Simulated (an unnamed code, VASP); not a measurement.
# LiAg: VASP beside the unnamed code

Wanted: the spread between two codes on one cell, functional and k mesh. The cell is taken from a series of runs on this material, whose earlier steps may have relaxed, scaled, displaced or heated it; both programs get it as it stands.

Method: plane waves, with VASP 6.6.1 beside it; PBEsol, in the unnamed code.

### 1. The starting structure

Symmetry: Pm-3m, No. 221, cubic system. The conventional cell has a = 3.141 Å, b = 3.141 Å, c = 3.141 Å, α = 90.00°, β = 90.00°, γ = 90.00°. Nearest to Li lie 8 Ag at 2.72 Å. Nearest to Ag lie 8 Li at 2.72 Å. Farther neighbours are not listed.

### 2. The unnamed code: zone-centre phonons, PBEsol

The unnamed code runs on its PAW soft_1 files.

Second derivatives magnify differences that forces hide, and they need a tight electronic threshold.

input.yaml

```yaml
crystal:
  lattice:
    - [3.1408796032, 0.0, 0.0]
    - [0.0, 3.1408796032, 0.0]
    - [0.0, 0.0, 3.1408796032]
  atoms:
    - { symbol: Li, position: [0.0, 0.0, 0.0] }
    - { symbol: Ag, position: [0.5, 0.5, 0.5] }
kpoints:
  mp_grid: { grid: [16, 16, 16] }
hamiltonian:
  xc: pbesol
  pseudopotentials: { kind: paw, paw: { folder: soft_1 }, xc_functional: pbe }
scf:
  occupations: { method: methfessel_paxton, width: 0.2 }
output:
  eigenvalues: true
phonons:
  method: dfpt
  qmesh: [4, 4, 4]
  temperatures: { t_max: 1000, t_step: 50 }
  qpath:
    path:
      - [[0.0, 0.0, 0.0], [0.0, 0.5, 0.0], [0.5, 0.5, 0.0], [0.0, 0.0, 0.0], [0.5, 0.5, 0.5], [0.0, 0.5, 0.0]]
      - [[0.5, 0.5, 0.5], [0.5, 0.5, 0.0]]
    npoints: 10
```

The run is started by

```sh
> dft run input.yaml --threads 4 --pin off --max-ram 10240MiB --backend cpu --events-out ev --progress --plain --runs-dir out
```

Numbers of over 12 decimals in the logs are rounded to 6 here.

The program printed:

```text
Engine: dft, aarch64-unknown-linux-gnu
Pseudopotentials: kind: paw
Pseudopotential: Li, paw, valence charge 3, recommended cutoff 420 eV (normal), soft_1/Li.paw
Pseudopotential: Ag, paw, valence charge 19, recommended cutoff 420 eV (normal), soft_1/Ag.paw
Functional definition: PBEsol
  exchange = pbesol_x
  correlation = pbesol_c
Crystal: 2 atoms, lattice volume = 30.985 Å³
Basis set: ecut = 420 eV, 619 PW (Γ), exchange–correlation on 48×48×48 points (8 copies of the dense FFT grid, shifted against one another)
Bands: 15, of which v1, the nominal top of the filled ones, is band 11 counted from 1 (10 counted from 0)
Symmetry: 48 space group operations
k-points: 165 of 4096
Non-local potential: Li, projectors of the file, l = 0: 3, l = 1: 2, l = 2: 1
Non-local potential: Ag, projectors of the file, l = 0: 3, l = 1: 2, l = 2: 2, l = 3: 1
PAW form: soft (Blöchl's): semilocal exchange-correlation on the pseudo side does not see the compensation charge
PAW frozen core: Ag, regenerated for the run's functional, and the local potential with it (the file was generated under x = pbe(κ = 0.804, μ = 0.219515), c = pbe(β = 0.066725))
PAW one-centre angular grid: Li, 110 points (default); XC on 64 Gauss nodes
PAW one-centre angular grid: Ag, 590 points (default); XC on 64 Gauss nodes
Initial density: superposition of atomic densities (chi_scale 0.1, normalization cell, long waves kept (reshape's long-wave potential 0.00 eV rms))
Initial wavefunctions: pseudopotential atomic-orbital guess
Functional: x = pbesol(κ = 0.804, μ = 0.123457), c = pbesol(β = 0.046)
SCF iter   1: F=—  HF=-7726.664559 eV  |F-HF|=—  |Δ(HF+E_count)|=         —  Δρ=9.96e-2  dr2=4.21e0  ethr=3.10e-3  ⟨swp⟩=4.1  Hψ=10920  notcnv=0
preconditioner: auto → none  [metal: Δε(μ)=0.038 eV  Ē_g=9.603 eV  σ=0.200 eV  W_gap=0.16  n_scr=6 (ndim 8)  ℏωp=23.1 eV  f_vac=0.000  D(μ)=0.76/eV (n_scr^D=6)  sad-step TF]
SCF iter   2: F=—  HF=-7726.120469 eV  |F-HF|=—  |Δ(HF+E_count)|=   5.44e-1  S|Δr|=    0.00e0  Δρ=6.06e-2  dr2=1.74e0  ethr=3.10e-3  ⟨swp⟩=2.0  Hψ=4434  notcnv=0  defer=15
SCF iter   3: F=—  HF=-7725.690944 eV  |F-HF|=—  |Δ(HF+E_count)|=   4.30e-1  S|Δr|=    0.00e0  Δρ=1.31e-2  dr2=7.70e-2  ethr=3.10e-3  ⟨swp⟩=2.2  Hψ=4078  notcnv=0  defer=15
SCF iter   4: F=—  HF=-7725.671272 eV  |F-HF|=—  |Δ(HF+E_count)|=   1.97e-2  S|Δr|=    0.00e0  Δρ=1.11e-3  dr2=3.87e-4  ethr=3.50e-4  ⟨swp⟩=1.2  Hψ=3887  notcnv=0  defer=13
SCF iter   5: F=—  HF=-7725.671356 eV  |F-HF|=—  |Δ(HF+E_count)|=   8.39e-5  S|Δr|=    0.00e0  Δρ=3.99e-4  dr2=7.63e-5  ethr=1.76e-6  ⟨swp⟩=2.0  Hψ=3478  notcnv=0  defer=13
SCF iter   6: F=—  HF=-7725.671334 eV  |F-HF|=—  |Δ(HF+E_count)|=   2.21e-5  S|Δr|=    0.00e0  Δρ=1.09e-4  dr2=5.48e-6  ethr=3.47e-7  ⟨swp⟩=2.0  Hψ=3234  notcnv=0  defer=13
SCF iter   7: F=—  HF=-7725.671329 eV  |F-HF|=—  |Δ(HF+E_count)|=   5.39e-6  S|Δr|=    0.00e0  Δρ=1.42e-5  dr2=9.33e-8  ethr=2.49e-8  ⟨swp⟩=2.5  Hψ=3245  notcnv=0  defer=13
SCF iter   8: F=—  HF=-7725.671330 eV  |F-HF|=—  |Δ(HF+E_count)|=   1.25e-6  S|Δr|=    0.00e0  Δρ=4.93e-7  dr2=1.22e-10  ethr=4.24e-10  ⟨swp⟩=2.0  Hψ=3335  notcnv=0  defer=13
SCF iter   9: F=-7725.671330 eV  HF=-7725.671330 eV  |F-HF|=5.46e-12  |Δ(HF+E_count)|=  4.55e-11  S|Δr|=    0.00e0  Δρ=8.26e-8  dr2=2.90e-12  ethr=1.00e-12  ⟨swp⟩=5.5  Hψ=9952  notcnv=0
SCF 1 converged in 9 iterations: F = -7725.671330 eV  dr2 = 2.90e-12
  greatest PAW one-centre occupation: 1.001 electrons in one spin orbital (limit 2), on the Ag atom at site 1 (counted from 0), in its partial waves of l = 0
Initial density: read from a saved state, or passed on in memory by an earlier SCF of this step, an earlier step, the calling program or the single point that the run made first
iter 1 solved again at ethr=2.15e-9 eV; its pass at ethr=3.10e-3 eV (dr2=4.74e-7 eV) is discarded
SCF iter   1: F=—  HF=-7725.671330 eV  |F-HF|=—  |Δ(HF+E_count)|=         —  Δρ=1.27e-7  dr2=6.17e-12  ethr=2.15e-9  ⟨swp⟩=3.5  Hψ=18129  notcnv=0
preconditioner: auto → none  [metal: Δε(μ)=0.047 eV  Ē_g=10.916 eV  σ=0.200 eV  W_gap=0.19  n_scr=6 (ndim 8)  ℏωp=23.1 eV  f_vac=0.000  D(μ)=0.64/eV (n_scr^D=0)]
SCF iter   2: F=-7725.671330 eV  HF=-7725.671330 eV  |F-HF|=2.73e-12  |Δ(HF+E_count)|=  5.91e-11  S|Δr|=    0.00e0  Δρ=1.44e-7  dr2=5.46e-12  ethr=1.00e-12  ⟨swp⟩=5.2  Hψ=9471  notcnv=0
SCF 2 converged in 2 iterations: F = -7725.671330 eV  dr2 = 5.46e-12
phonons: the bands overlap, so this run is a metal and interpolates without the dipole-dipole term. If the crystal is really an insulator or semiconductor, its LO-TO splitting is missing
NSCF: frozen V_eff on 165 k-points
WARN: eigensolver did not converge in 4 slots of this pass, the one above among them; of largest residual over every band (k=110): 1 band(s) unlocked (lowest unlocked band 14, counted from 0; max residual 5.37e-4 eV among the unlocked bands, 5.37e-4 eV over every band); of lowest unlocked band (k=82): band 14
NSCF: frozen V_eff on 405 k-points
DFPT response loops at q = (0, 0, 0) (fractional): preconditioner auto → Kerker (q_TF=auto, 2.577 Å⁻¹) (partly filled bands, converged f_vac=0.000); β = 1.00, the filter's whole step (`scf.mixing.beta` (0.50) is not read by the response loops under this deck's `scf.mixing.preconditioner`; to damp them name `kerker` or `kerker_dos`, under which they read `scf.mixing.beta`, and type it under 1.00, their step now; both keys bind the ground state too); Broyden in place of MSR1
NSCF: frozen V_eff on 2592 k-points
DFPT response loops at q = (0, 0, 0.25) (fractional): mixed as the last ones told, above
NSCF: frozen V_eff on 1458 k-points
DFPT response loops at q = (0, 0, -0.5) (fractional): mixed as the last ones told, above
NSCF: frozen V_eff on 4608 k-points
DFPT response loops at q = (0, 0.25, 0.25) (fractional): mixed as the last ones told, above
NSCF: frozen V_eff on 2592 k-points
DFPT response loops at q = (0, 0.25, -0.5) (fractional): mixed as the last ones told, above
NSCF: frozen V_eff on 1458 k-points
DFPT response loops at q = (0, -0.5, -0.5) (fractional): mixed as the last ones told, above
NSCF: frozen V_eff on 4352 k-points
DFPT response loops at q = (0.25, 0.25, 0.25) (fractional): mixed as the last ones told, above
NSCF: frozen V_eff on 4608 k-points
DFPT response loops at q = (0.25, 0.25, -0.5) (fractional): mixed as the last ones told, above
NSCF: frozen V_eff on 2592 k-points
DFPT response loops at q = (0.25, -0.5, -0.5) (fractional): mixed as the last ones told, above
NSCF: frozen V_eff on 810 k-points
DFPT response loops at q = (-0.5, -0.5, -0.5) (fractional): mixed as the last ones told, above
SCF converged after 9 iterations
Stability not checked: this state was not tested for a lower state beside it, because cold or Methfessel-Paxton smearing, or corrected tetrahedra, fill the levels in a way that the test cannot read (fill_not_monotonic; see scf.lower_state_search)
Free energy (F): -7725.671330 eV
Harris-Foulkes:  -7725.671330 eV  (|F-HF|=5.46e-12)
Internal energy: -7725.670844 eV  (E = F + TS)
E sigma→0 (E₀):  -7725.671209 eV
Entropy (-TS):   -0.000486 eV (-0.243 meV/atom)
Fermi energy:    10.349294 eV
--- Per-component energies (eV) ---
  E_band       = -429.969919
  E_kinetic    = 484.721162
  E_local      = -2863.919551  (includes V_loc(G=0)·N_el)
  E_nonlocal   = 14.854727
  E_hartree    = 1332.027695
  E_xc         = -166.800642
  E_vxc        = -212.218819  (∫ρ·V_xc dr)
  E_paw        = -3910.862868  (= ΣΔE_a)
  E_vpaw       = -517.463314  (= ΣTr[D̂ρ^β])
  E_aug_tail   = 0.000601  (compensation charges beyond the density's cutoff)
  E_ewald      = -2616.014707
  E_core_change = 0.322740  (= ΣΔE_core)
  E_smearing   = -0.000486  (= −TS)
  E_closure    = -0.000000  (closes the sum)
  Σ components = -7725.671330   (vs F -7725.671330, Δ=0.00e0)
--- Band table (eV; the first three rows and the last of 165) ---
  k-point 0: bands = [... 7 lower, 4.9985, 6.4711, 6.4711, 6.4711, 17.2865, 17.2865, 17.2865, 22.1006]
  k-point 1: bands = [... 7 lower, 5.0270, 6.4479, 6.4479, 6.4730, 16.8517, 17.3775, 17.3775, 22.0944]
  k-point 2: bands = [... 7 lower, 5.1273, 6.3828, 6.3828, 6.4786, 15.8557, 17.6460, 17.6460, 22.0762]
  k-point 164: bands = [... 7 lower, 4.9934, 6.9850, 6.9850, 14.7384, 14.7384, 14.7384, 16.7460, 16.7460]
--- Phonons (Γ-DFPT): 2 representative perturbations + reference (Σ response iterations 6) ---
  ASR residual: 3.084e-5 → 0.000e0 eV/Å²; symmetrization residual: 3.918e-7 eV/Å²
  ASR residual per site (eV/Å²): 1.19e-5 3.08e-5
  Γ frequencies (cm⁻¹): 0.00 0.00 0.00 323.36 323.36 323.36
--- Phonons (arbitrary-q DFPT): 10 irreducible q on the 4×4×4 mesh ---
  q = [0.0000, 0.0000, 0.0000] (star 1, of the zone-centre solve; hermiticity 3.13e-7, symmetrization 7.74e-12): -0.00 0.00 0.00 323.36 323.36 323.36
  q = [0.0000, 0.0000, 0.2500] (star 6, 4 solved perturbations in 4032 linear systems a pass and spin channel, the states on 1296 of 4096 k-point pairs; hermiticity 2.19e-7, symmetrization 4.34e-12): 57.39 57.39 59.42 318.15 318.15 339.22
  q = [0.0000, 0.0000, -0.5000] (star 3, 4 solved perturbations in 2268 linear systems a pass and spin channel, the states on 729 of 4096 k-point pairs; hermiticity 8.53e-13, symmetrization 4.79e-13): 81.67 86.44 86.44 315.41 315.41 365.54
  q = [0.0000, 0.2500, 0.2500] (star 12, 4 solved perturbations in 7056 linear systems a pass and spin channel, the states on 2304 of 4096 k-point pairs; hermiticity 2.23e-7, symmetrization 2.83e-13): 16.79 72.38 78.73 310.78 330.03 338.78
  q = [0.0000, 0.2500, -0.5000] (star 12, 6 solved perturbations on 1296 of 4096 k-point pairs; hermiticity 6.13e-7, symmetrization 2.76e-13): 59.21 59.28 89.38 303.91 333.18 355.27
  q = [0.0000, -0.5000, -0.5000] (star 3, 4 solved perturbations in 2268 linear systems a pass and spin channel, the states on 729 of 4096 k-point pairs; hermiticity 4.89e-7, symmetrization 2.73e-13): 33.63 33.63 91.73 280.12 343.94 343.94
  q = [0.2500, 0.2500, 0.2500] (star 8, 2 solved perturbations on 2176 of 4096 k-point pairs; hermiticity 1.95e-7, symmetrization 1.00e-11): 60.32 60.32 77.02 329.04 337.76 337.76
  q = [0.2500, 0.2500, -0.5000] (star 12, 4 solved perturbations in 7056 linear systems a pass and spin channel, the states on 2304 of 4096 k-point pairs; hermiticity 3.58e-7, symmetrization 3.57e-12): 61.15 67.91 77.51 325.38 347.22 353.67
  q = [0.2500, -0.5000, -0.5000] (star 6, 4 solved perturbations in 4032 linear systems a pass and spin channel, the states on 1296 of 4096 k-point pairs; hermiticity 3.19e-7, symmetrization 2.81e-12): 67.62 67.62 83.45 338.91 361.68 361.68
  q = [-0.5000, -0.5000, -0.5000] (star 1, 2 solved perturbations on 405 of 4096 k-point pairs; hermiticity 4.15e-12, symmetrization 1.08e-11): 82.12 82.12 82.12 373.20 373.20 373.20
  sum rule: each row above includes the acoustic sum rule's correction from the zone centre's row sums; it moved no ω² by more than (0.68 cm⁻¹)²
  mesh force constants: q→R imaginary residual 3.52e-18; ASR residual 3.084e-5 → 0.000e0 eV/Å²; symmetrization residual 1.776e-15 eV/Å²
  interpolated dispersion: 62 rows × 6 modes
  density of states and harmonic sums: on the 20×20×20 q-mesh, interpolated from the force constants of a 4×4×4 supercell (no non-analytic term)
  largest difference from the sums on the solved wave vectors: F 8.69e-3 eV, S 1.23e-5 and C_V 3.62e-6 eV/K
  zero-point energy: 0.074322 eV/cell   skipped modes (ω ≤ 0): 6, of them read as no rigid motion or as one in doubt: 3 (4.500e-3 modes/cell left out, lowest -9.60 cm⁻¹)   left out of the sums: 8.12e-4 of the cell's modes: C_V's classical limit lies that fraction below 3 k_B per atom; for a crystal, a wire or a layer, F and S can be off by more, and a phonons.interpolated_qmesh denser along its periods is the remedy for the sampling
```

Elapsed: 7 min, on 4 threads of Arm Neoverse V1, shared host; peak memory 2.3 GiB.

Reading the cycles: dr2 is the Hartree energy of the density residual (eV), the measure of convergence; HF is the Harris–Foulkes estimate of the energy, which meets the free energy F at convergence.

(Part 1 of 2 ends here.)

[Lines on the potential files, build, host, timing and source positions are cut from VASP's logs without a mark.]

[Logs are printed without paths, hosts, clocks, repeated set-up lines and the standing remarks that a program may print on its own settings, such as how far it seeks lower states.]

[Hosts, paths, dates, database ids (printed as entryN), source tags and the programs' standing remarks are cut or masked in the printed files.]

[VASP runs that did not converge can be left out without a line of their own.]
